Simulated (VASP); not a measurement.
# Tl2Pd (I4/mcm) in VASP: notebook, part 2 of 2

VASP 6.6.1. The steps go on from the part before.

**3. Single point, PBEsol (20.35 Å³/atom)**

This run uses another cell than the first one, of 20.35 Å³/atom.

INCAR reads:

```
PREC     = Accurate       # precision mode
ENCUT    = 520            # plane-wave cutoff, eV
EDIFF    = 1E-6           # SCF threshold, eV
ISMEAR   = 0              # smearing method
SIGMA    = 0.1            # smearing width, eV
LREAL    = False          # projectors in reciprocal space
LASPH    = True           # aspherical terms in the spheres
NELM     = 80             # most SCF steps
ALGO     = Fast           # electronic algorithm
ISIF     = 2              # what is computed and relaxed
LWAVE    = False          # write WAVECAR
LCHARG   = False          # write CHGCAR
GGA      = PS             # functional
NBANDS   = 45             # bands
```

KPOINTS reads:

```
regular mesh
0
Gamma
  8 8 8
```

POSCAR reads:

```
Tl2Pd
1.0
   -3.3017056484      3.3017056484      2.8000025710
    3.3017056484     -3.3017056484      2.8000025710
    3.3017056484      3.3017056484     -2.8000025710
Tl Pd
4 2
Direct
    0.6629597019      0.1629597019      0.8259194038
    0.1629597019      0.3370402981      0.5000000000
    0.3370402981      0.8370402981      0.1740805962
    0.8370402981      0.6629597019      0.5000000000
    0.2500000000      0.2500000000      0.0000000000
    0.7500000000      0.7500000000      0.0000000000
```

Potentials or basis: VASP PAW PBE potentials, release 64 (Tl_d, Pd).

On the command line:

```console
cat potpaw_PBE.64/Tl_d/POTCAR potpaw_PBE.64/Pd/POTCAR > POTCAR
mpirun -np 1 vasp_std > vasp.out
```

OUTCAR:

```text
PREC = Accurate
   ENCUT = 520
   EDIFF = 1E-6
   ISMEAR = 0
   LREAL = False
   LASPH = True
   NELM = 80
   ISIF = 2
   GGA = PS

 ion  position               nearest neighbor table
   1  0.663  0.163  0.826-   5 2.84   6 2.84   5 2.84   6 2.84   3 3.04   3 3.24   3 3.24   2 3.50
                             4 3.50   4 3.50   2 3.50   4 3.53   2 3.53   2 3.53   4 3.53
   2  0.163  0.337  0.500-   6 2.84   5 2.84   5 2.84   6 2.84   4 3.04   4 3.24   4 3.24   3 3.50
                             1 3.50   3 3.50   1 3.50   3 3.53   1 3.53   1 3.53   3 3.53
   3  0.337  0.837  0.174-   5 2.84   6 2.84   5 2.84   6 2.84   1 3.04   1 3.24   1 3.24   2 3.50
                             4 3.50   4 3.50   2 3.50   4 3.53   2 3.53   2 3.53   4 3.53
   4  0.837  0.663  0.500-   5 2.84   6 2.84   6 2.84   5 2.84   2 3.04   2 3.24   2 3.24   1 3.50
                             1 3.50   3 3.50   3 3.50   3 3.53   1 3.53   1 3.53   3 3.53
   5  0.250  0.250  0.000-   6 2.80   6 2.80   1 2.84   2 2.84   3 2.84   4 2.84   2 2.84   4 2.84
                             1 2.84   3 2.84
   6  0.750  0.750  0.000-   5 2.80   5 2.80   1 2.84   3 2.84   4 2.84   3 2.84   4 2.84   1 2.84
                             2 2.84   2 2.84

  LATTYP: Found a body centered tetragonal cell.
 ALAT       =     6.6034112968
 C/A-ratio  =     0.8480473032

  Lattice vectors:

 A1 = (  -3.3017056484,   3.3017056484,   2.8000025710)
 A2 = (   3.3017056484,  -3.3017056484,   2.8000025710)
 A3 = (   3.3017056484,   3.3017056484,  -2.8000025710)

Analysis of symmetry for initial positions (statically):
=====================================================================
 Subroutine PRICEL returns:
 Original cell was already a primitive cell.

 Routine SETGRP: Setting up the symmetry group for a
 body centered tetragonal supercell.

 Subroutine GETGRP returns: Found 16 space group operations
 (whereof  8 operations were pure point group operations)
 out of a pool of 16 trial point group operations.

The static configuration has the point symmetry C_4h.
 The point group associated with its full space group is D_4h.

Analysis of symmetry for dynamics (positions and initial velocities):
=====================================================================
 Subroutine PRICEL returns:
 Original cell was already a primitive cell.

 Routine SETGRP: Setting up the symmetry group for a
 body centered tetragonal supercell.

 Subroutine GETGRP returns: Found 16 space group operations
 (whereof  8 operations were pure point group operations)
 out of a pool of 16 trial point group operations.

The dynamic configuration has the point symmetry C_4h.
 The point group associated with its full space group is D_4h.

 Subroutine INISYM returns: Found 16 space group operations
 (whereof  8 operations are pure point group operations),
 and found     1 'primitive' translations

----------------------------------------------------------------------------------------

                                     Primitive cell

  volume of cell :     122.0942

  direct lattice vectors                    reciprocal lattice vectors
    -3.301705648  3.301705648  2.800002571     0.000000000  0.151436879  0.178571265
     3.301705648 -3.301705648  2.800002571     0.151436879  0.000000000  0.178571265
     3.301705648  3.301705648 -2.800002571     0.151436879  0.151436879  0.000000000

  length of vectors
     5.444495824  5.444495824  5.444495824     0.234138474  0.234138474  0.214164089

  position of ions in fractional coordinates (direct lattice)
     0.662959702  0.162959702  0.825919404
     0.162959702  0.337040298  0.500000000
[... 68 lines left out ...]
   number of dos      NEDOS =    301   number of ions     NIONS =      6
   total plane-waves  NPLWV =  64000
   dimension x,y,z NGX =    40 NGY =   40 NGZ =   40
   dimension x,y,z NGXF=    80 NGYF=   80 NGZF=   80
   ions per type =               4   2
   NGX,Y,Z   is equivalent  to a cutoff of  12.21, 12.21, 12.21 a.u.
   NGXF,Y,Z  is equivalent  to a cutoff of  24.43, 24.43, 24.43 a.u.
 SYSTEM =  unknown system
   PREC   = accura    normal or accurate (medium, high low for compatibility)
   ISTART =      0    job   : 0-new  1-cont  2-samecut
   ICHARG =      2    charge: 1-file 2-atom 10-const
   ISPIN  =      1    spin polarized calculation?
   LNONCOLLINEAR =      F non collinear calculations
   LSORBIT =      F    spin-orbit coupling
   LASPH  =      T    aspherical Exc in radial PAW
   ENCUT  =  520.0 eV  38.22 Ry    6.18 a.u.  10.12 10.12 10.12*2*pi/ulx,y,z
   NELM   =     80;   NELMIN=  2; NELMDL= -5     # of ELM steps
   EDIFF  = 0.1E-05   stopping-criterion for ELM
   LREAL  =      F    real-space projection
   EDIFFG = 0.1E-04   stopping-criterion for IOM
   NSW    =      0    number of steps for IOM
   IBRION =     -1    ionic relax: 0-MD 1-quasi-New 2-CG
   NFREE  =      0    steps in history (QN), initial steepest desc. (CG)
   ISIF   =      2    stress and relaxation
   ISYM   =      2    0-nonsym 1-usesym 2-fastsym
   POTIM  = 0.5000    time-step for ionic-motion
   TEBEG  =    0.0;   TEEND  =   0.0 temperature during run
   PSTRESS=    0.0 pullay stress
   NELECT =      72.0000    total number of electrons
   NUPDOWN=      -1.0000    fix difference up-down
   EMIN   =  10.00;   EMAX   =-10.00  energy-range for DOS
   EFERMI =   0.00;   METHOD = LEGACY
   ISMEAR =     0;   SIGMA  =   0.10  broadening in eV -4-tet -1-fermi 0-gaus
   EFERMI_NEDOS =   21; number of points for ismear=-14 and -15
   IALGO  =     68    algorithm
   IMIX   =      4    mixing-type and parameters
     AMIX     =   0.40;   BMIX     =  1.00
     AMIX_MAG =   1.60;   BMIX_MAG =  1.00
  volume/ion in A,a.u.               =      20.35       137.32
  Fermi-wavevector in a.u.,A,eV,Ry     =   1.372842  2.594296 25.642842  1.884696
  Thomas-Fermi vector in A             =   2.498413
   LORBIT       =      0    0 simple, 1 ext, 2 COOP (PROOUT), +10 PAW based schemes
   GGA     = PS    functional components
   LHFCALC =     F    Hartree Fock is set to
   AEXX    =    0.0000 exact exchange contribution
   IVDW    =     0    specifies the selected vdW correction
   LEPSILON=     F    determine dielectric tensor
   LRPA    =     F    only Hartree local field effects (RPA)
 non-spin polarized calculation
 RMM-DIIS sequential band-by-band and
 Gauss-broadening in eV      SIGMA  =   0.10
  energy-cutoff  :      520.00
  volume of cell :      122.09
 maximum number of plane-waves:      3330
   NGX = 21   NGY = 21   NGZ = 21

 number of electron      71.9999997 magnetization

 Free energy of the ion-electron system (eV)
  ---------------------------------------------------
  ext. energy  EPLUGINS =         0.00000000
  ---------------------------------------------------
  free energy    TOTEN  =       -23.31340847 eV

  energy without entropy =      -23.30449743  energy(sigma->0) =      -23.30895295

 E-fermi :   9.1020     XC(G=0): -11.9106

 val. band max:        9.0818672426   @ k =  -0.2500   0.3750   0.1250
 cond. band min:       9.1026421906   @ k =   0.0000   0.0000   0.0000
 fundamental gap:      0.0207749480
 Fermi energy:         9.1020290818

 k-point     1 :       0.0000    0.0000    0.0000
  band No.  band energies     occupation
      1      -2.9468      2.00000
      2      -2.8256      2.00000
      3      -2.7884      2.00000
      4      -2.7884      2.00000
      5      -2.7252      2.00000
      6      -2.6857      2.00000
[... 1141 lines left out ...]
     44      15.0654      0.00000
     45      15.3486      0.00000

 [... further k-points ...]

------------------------ aborting loop because EDIFF is reached ----------------------------------------

  FORCE on cell =-STRESS in cart. coord.  units (eV):
  Direction    XX          YY          ZZ          XY          YZ          ZX
  --------------------------------------------------------------------------------------
  -------------------------------------------------------------------------------------
  Total        4.3410428      4.3410428      4.3045611      0.0000000     -0.0000000      0.0000000
  in kB       56.9651861     56.9651861     56.4864562      0.0000000     -0.0000000      0.0000000
  external PRESSURE =      56.8056095 kB  Pullay stress =       0.0000000 kB

 VOLUME and BASIS-vectors are now :
 -----------------------------------------------------------------------------
  energy-cutoff  :      520.00
  volume of cell :      122.09
      direct lattice vectors                 reciprocal lattice vectors
    -3.301705648  3.301705648  2.800002571     0.000000000  0.151436879  0.178571265
     3.301705648 -3.301705648  2.800002571     0.151436879  0.000000000  0.178571265
     3.301705648  3.301705648 -2.800002571     0.151436879  0.151436879  0.000000000

 POSITION                                       TOTAL-FORCE (eV/Angst)
 -----------------------------------------------------------------------------------
      1.07609      4.37780     -0.00000        -0.004124     -0.004124      0.000000
      2.22562      1.07609      0.00000         0.004124     -0.004124      0.000000
      2.22562     -1.07609      2.80000         0.004124      0.004124     -0.000000
      1.07609      2.22562      2.80000        -0.004124      0.004124      0.000000
      0.00000      0.00000      1.40000        -0.000000     -0.000000      0.000000
      0.00000      0.00000      4.20000        -0.000000     -0.000000      0.000000
 -----------------------------------------------------------------------------------
    total drift:                                0.000000     -0.000000      0.000000

  FREE ENERGIE OF THE ION-ELECTRON SYSTEM (eV)
  ---------------------------------------------------
  free  energy   TOTEN  =       -23.3134084730 eV

  energy  without entropy=      -23.3044974298  energy(sigma->0) =      -23.30895295
```

It took 2.9 min on 1 thread of AMD EPYC 9R45 (Zen 5), shared host; peak memory 0.38 GiB.

Results:

* Free energy: -23.3134 eV
* Pressure: 5.7 GPa
* Largest force: 0.006 eV/Å
* Band gap on the k mesh: zero (bands 36 and 37 overlap by 1.87 eV)

Forces in eV/Å, atoms in the order of the input:
```
Tl  -0.004 -0.004  0.000
Tl   0.004 -0.004  0.000
Tl   0.004  0.004  0.000
Tl  -0.004  0.004  0.000
Pd   0.000  0.000  0.000
Pd   0.000  0.000  0.000
```

Caveat: the cell stands under pressure; the PAW data sets were made with another functional, which shifts forces and pressure a little; spin-orbit coupling is left out, which moves the levels of the heavy elements.

**4. Single point, PBEsol (21.00 Å³/atom)**

This run uses another cell than the first one, of 21.00 Å³/atom.

INCAR reads:

```
SYSTEM = Tl2Pd
ALGO = Fast
EDIFF = 1E-6
ENCUT = 520
GGA = PS
ISIF = 2
ISMEAR = 0
LASPH = .TRUE.
LCHARG = .FALSE.
LREAL = .FALSE.
LWAVE = .FALSE.
NBANDS = 45
NELM = 100
PREC = Accurate
SIGMA = 0.1
```

KPOINTS reads:

```
k-points
0
G
  8 8 8
  0 0 0
```

POSCAR reads:

```
Tl2Pd
1.0
   -3.3350767678      3.3350767678      2.8318310935
    3.3350767678     -3.3350767678      2.8318310935
    3.3350767678      3.3350767678     -2.8318310935
Tl Pd
4 2
Direct
    0.6640670980      0.1640670980      0.8281341961
    0.1640670980      0.3359329020      0.5000000000
    0.3359329020      0.8359329020      0.1718658039
    0.8359329020      0.6640670980      0.5000000000
    0.2500000000      0.2500000000      0.0000000000
    0.7500000000      0.7500000000      0.0000000000
```

On the command line:

```console
cat potpaw_PBE.64/Tl_d/POTCAR potpaw_PBE.64/Pd/POTCAR > POTCAR
mpirun -np 1 vasp_std > vasp.out
```

It took 3.2 min on 1 thread of AMD EPYC 9R45 (Zen 5), shared host; peak memory 0.4 GiB.

Results (log left out):

| Property | Result |
| --- | --- |
| Free energy | -23.4149 eV |
| Pressure | 2.5 GPa |
| Largest force | 0.004 eV/Å |
| Band gap on the k mesh | zero (bands 36 and 37 overlap by 1.82 eV) |

Forces on the atoms (eV/Å):
```
Tl  -0.003 -0.003  0.000
Tl   0.003 -0.003  0.000
Tl   0.003  0.003  0.000
Tl  -0.003  0.003  0.000
Pd   0.000  0.000  0.000
Pd   0.000  0.000  0.000
```

Levels at points of the mesh, in eV from the Fermi level:
| k point | band 32 | band 33 | band 34 | band 35 | band 36 | band 37 | band 38 | band 39 | band 40 | band 41 |
| --- | --- | --- | --- | --- | --- | --- | --- | --- | --- | --- |
| (0.00, 0.00, 0.00) | -1.89 | -1.89 | -1.61 | -0.40 | -0.24 | -0.24 | 0.05 | 0.75 | 0.77 | 0.77 |
| (0.50, 0.00, 0.00) | -2.98 | -1.79 | -1.79 | -1.35 | -1.35 | 1.46 | 1.46 | 3.06 | 3.06 | 4.96 |
| (0.50, 0.50, 0.00) | -2.05 | -1.83 | -1.83 | -1.75 | -0.11 | -0.05 | 1.19 | 1.57 | 1.77 | 4.22 |
| (0.50, 0.50, 0.50) | -2.41 | -1.99 | -1.99 | -1.86 | -0.10 | 1.24 | 3.59 | 4.29 | 4.29 | 4.56 |

Caveat: the PAW data sets were made with another functional, which shifts forces and pressure a little; spin-orbit coupling is left out, which moves the levels of the heavy elements.

**5. Single point, PBEsol**

This run uses another cell than the first one, of 21.65 Å³/atom.

INCAR reads:

```
PREC     = Accurate       # precision mode
ENCUT    = 520            # plane-wave cutoff, eV
EDIFF    = 1E-6           # SCF threshold, eV
ISMEAR   = 0              # smearing method
SIGMA    = 0.1            # smearing width, eV
LREAL    = False          # projectors in reciprocal space
LASPH    = True           # aspherical terms in the spheres
NELM     = 100            # most SCF steps
ALGO     = Fast           # electronic algorithm
ISIF     = 2              # what is computed and relaxed
LWAVE    = False          # write WAVECAR
LCHARG   = False          # write CHGCAR
GGA      = PS             # functional
NBANDS   = 45             # bands
```

KPOINTS reads:

```
regular mesh
0
Gamma
  8 8 8
```

POSCAR reads:

```
Tl2Pd
1.0
   -3.3686018255      3.3686018255      2.8615933810
    3.3686018255     -3.3686018255      2.8615933810
    3.3686018255      3.3686018255     -2.8615933810
Tl Pd
4 2
Direct
    0.6652417833      0.1652417833      0.8304835666
    0.1652417833      0.3347582167      0.5000000000
    0.3347582167      0.8347582167      0.1695164334
    0.8347582167      0.6652417833      0.5000000000
    0.2500000000      0.2500000000      0.0000000000
    0.7500000000      0.7500000000      0.0000000000
```

Potentials or basis: VASP PAW PBE potentials, release 64 (Tl_d, Pd).

On the command line:

```console
cat potpaw_PBE.64/Tl_d/POTCAR potpaw_PBE.64/Pd/POTCAR > POTCAR
mpirun -np 1 vasp_std > vasp.out
```

OUTCAR:

```text
PREC = Accurate
   ENCUT = 520
   EDIFF = 1E-6
   ISMEAR = 0
   LREAL = False
   LASPH = True
   NELM = 100
   ISIF = 2
   GGA = PS

 ion  position               nearest neighbor table
   1  0.665  0.165  0.830-   5 2.89   6 2.89   5 2.89   6 2.89   3 3.15   3 3.29   3 3.29   2 3.56
                             4 3.56   4 3.56   2 3.56   2 3.63   4 3.63   4 3.63   2 3.63
   2  0.165  0.335  0.500-   6 2.89   5 2.89   5 2.89   6 2.89   4 3.15   4 3.29   4 3.29   3 3.56
                             1 3.56   3 3.56   1 3.56   1 3.63   3 3.63   3 3.63   1 3.63
   3  0.335  0.835  0.170-   5 2.89   6 2.89   5 2.89   6 2.89   1 3.15   1 3.29   1 3.29   4 3.56
                             2 3.56   4 3.56   2 3.56   4 3.63   2 3.63   4 3.63   2 3.63
[... 1371 lines left out ...]
  in kB       -0.0630001     -0.0630001      0.1292160      0.0000000      0.0000000      0.0000000
  external PRESSURE =       0.0010720 kB  Pullay stress =       0.0000000 kB

 VOLUME and BASIS-vectors are now :
 -----------------------------------------------------------------------------
  energy-cutoff  :      520.00
  volume of cell :      129.89
      direct lattice vectors                 reciprocal lattice vectors
    -3.368601825  3.368601825  2.861593381     0.000000000  0.148429534  0.174727829
     3.368601825 -3.368601825  2.861593381     0.148429534  0.000000000  0.174727829
     3.368601825  3.368601825 -2.861593381     0.148429534  0.148429534  0.000000000

 POSITION                                       TOTAL-FORCE (eV/Angst)
 -----------------------------------------------------------------------------------
      1.11327      4.48187     -0.00000        -0.000153     -0.000153     -0.000000
      2.25533      1.11327      0.00000         0.000153     -0.000153      0.000000
      2.25533     -1.11327      2.86159         0.000153      0.000153      0.000000
      1.11327      2.25533      2.86159        -0.000153      0.000153     -0.000000
      0.00000      0.00000      1.43080         0.000000     -0.000000      0.000000
      0.00000      0.00000      4.29239         0.000000     -0.000000      0.000000
 -----------------------------------------------------------------------------------
    total drift:                                0.000000      0.000000     -0.000000

  FREE ENERGIE OF THE ION-ELECTRON SYSTEM (eV)
  ---------------------------------------------------
  free  energy   TOTEN  =       -23.4474344553 eV

  energy  without entropy=      -23.4379208145  energy(sigma->0) =      -23.44267763
```

OSZICAR:

```text
N       E                     dE             d eps       ncg     rms          rms(c)
DAV:   1     0.460889689412E+03    0.46089E+03   -0.38502E+04  5310   0.156E+03
DAV:   2    -0.918053679387E+01   -0.47007E+03   -0.45748E+03  5580   0.367E+02
DAV:   3    -0.240214859017E+02   -0.14841E+02   -0.14662E+02  5924   0.604E+01
DAV:   4    -0.241551778328E+02   -0.13369E+00   -0.13357E+00  5715   0.536E+00
DAV:   5    -0.241570539834E+02   -0.18762E-02   -0.18761E-02  5711   0.697E-01    0.115E+01
RMM:   6    -0.235761621718E+02    0.58089E+00   -0.86372E-01  5316   0.462E+00    0.716E+00
RMM:   7    -0.234550583371E+02    0.12110E+00   -0.52117E-01  5494   0.360E+00    0.207E+00
RMM:   8    -0.234476668744E+02    0.73915E-02   -0.48881E-02  5640   0.106E+00    0.230E-01
RMM:   9    -0.234475088898E+02    0.15798E-03   -0.27566E-03  5803   0.245E-01    0.648E-02
RMM:  10    -0.234474368262E+02    0.72064E-04   -0.45767E-04  5784   0.107E-01    0.668E-02
RMM:  11    -0.234474342678E+02    0.25584E-05   -0.10847E-04  5841   0.519E-02    0.141E-02
RMM:  12    -0.234474344852E+02   -0.21732E-06   -0.25564E-05  5519   0.229E-02    0.906E-03
RMM:  13    -0.234474344553E+02    0.29893E-07   -0.80785E-06  4650   0.113E-02
   1 F= -.23447434E+02 E0= -.23442678E+02  d E =-.951364E-02
```

stdout:

```text
POSCAR found type information on POSCAR TlPd
 POSCAR found :  2 types and       6 ions
 scaLAPACK will be used
 -----------------------------------------------------------------------------
|                                                                             |
|                                                                             |
|     You enforced a specific xc type in the INCAR file but a different       |
|     I HOPE YOU KNOW WHAT YOU ARE DOING!                                     |
|                                                                             |
 -----------------------------------------------------------------------------

 LDA part: xc-table for (Slater+PW92), standard interpolation
 POSCAR, INCAR and KPOINTS ok, starting setup
 FFT: planning ... GRIDC
 FFT: planning ... GRID_SOFT
 FFT: planning ... GRID
 WAVECAR not read
 entering main loop
```

It took 3.4 min on 1 thread of AMD EPYC 9R45 (Zen 5), shared host; peak memory 0.4 GiB.

What came out:

```yaml
Free_energy: -23.4474 eV
Pressure: 0.0 GPa
Band_gap_on_the_k_mesh: zero (bands 36 and 37 overlap by 1.77 eV)
```

Caveat: the PAW data sets were made with another functional, which shifts forces and pressure a little; spin-orbit coupling is left out, which moves the levels of the heavy elements.

**6. Overview**

```tsv
cell	k mesh	gap on the mesh (eV)	pressure (GPa)	largest force (eV/Å)
a = 5.548 Å, angles 105.6, 105.6, 117.6°, 6 atoms, atomic positions A	4 × 4 × 4	none	0.2	0.05
a = 5.444 Å, angles 105.3, 105.3, 118.1°, 6 atoms, atomic positions B	8 × 8 × 8	none	5.7	0.01
a = 5.501 Å, angles 105.4, 105.4, 118.0°, 6 atoms, atomic positions C	8 × 8 × 8	none	2.5	-
a = 5.557 Å, angles 105.4, 105.4, 118.0°, 6 atoms, atomic positions D	8 × 8 × 8	none	0.0	-
```

Alike in all rows: task single point; level PBEsol; potentials or basis VASP PAW PBE potentials, release 64 (Tl_d, Pd); no spin polarisation; cutoff (eV) 520; smearing gaussian 0.1 eV.

Caveats: the PAW data sets were made with another functional, which shifts forces and pressure a little; spin-orbit coupling is left out, which moves the levels of the heavy elements; the cell stands under pressure (at least some runs).

Absolute energies hang on the potentials; compare differences alone.

The gap in the log of VASP goes by the Fermi energy; the results here count the filled bands.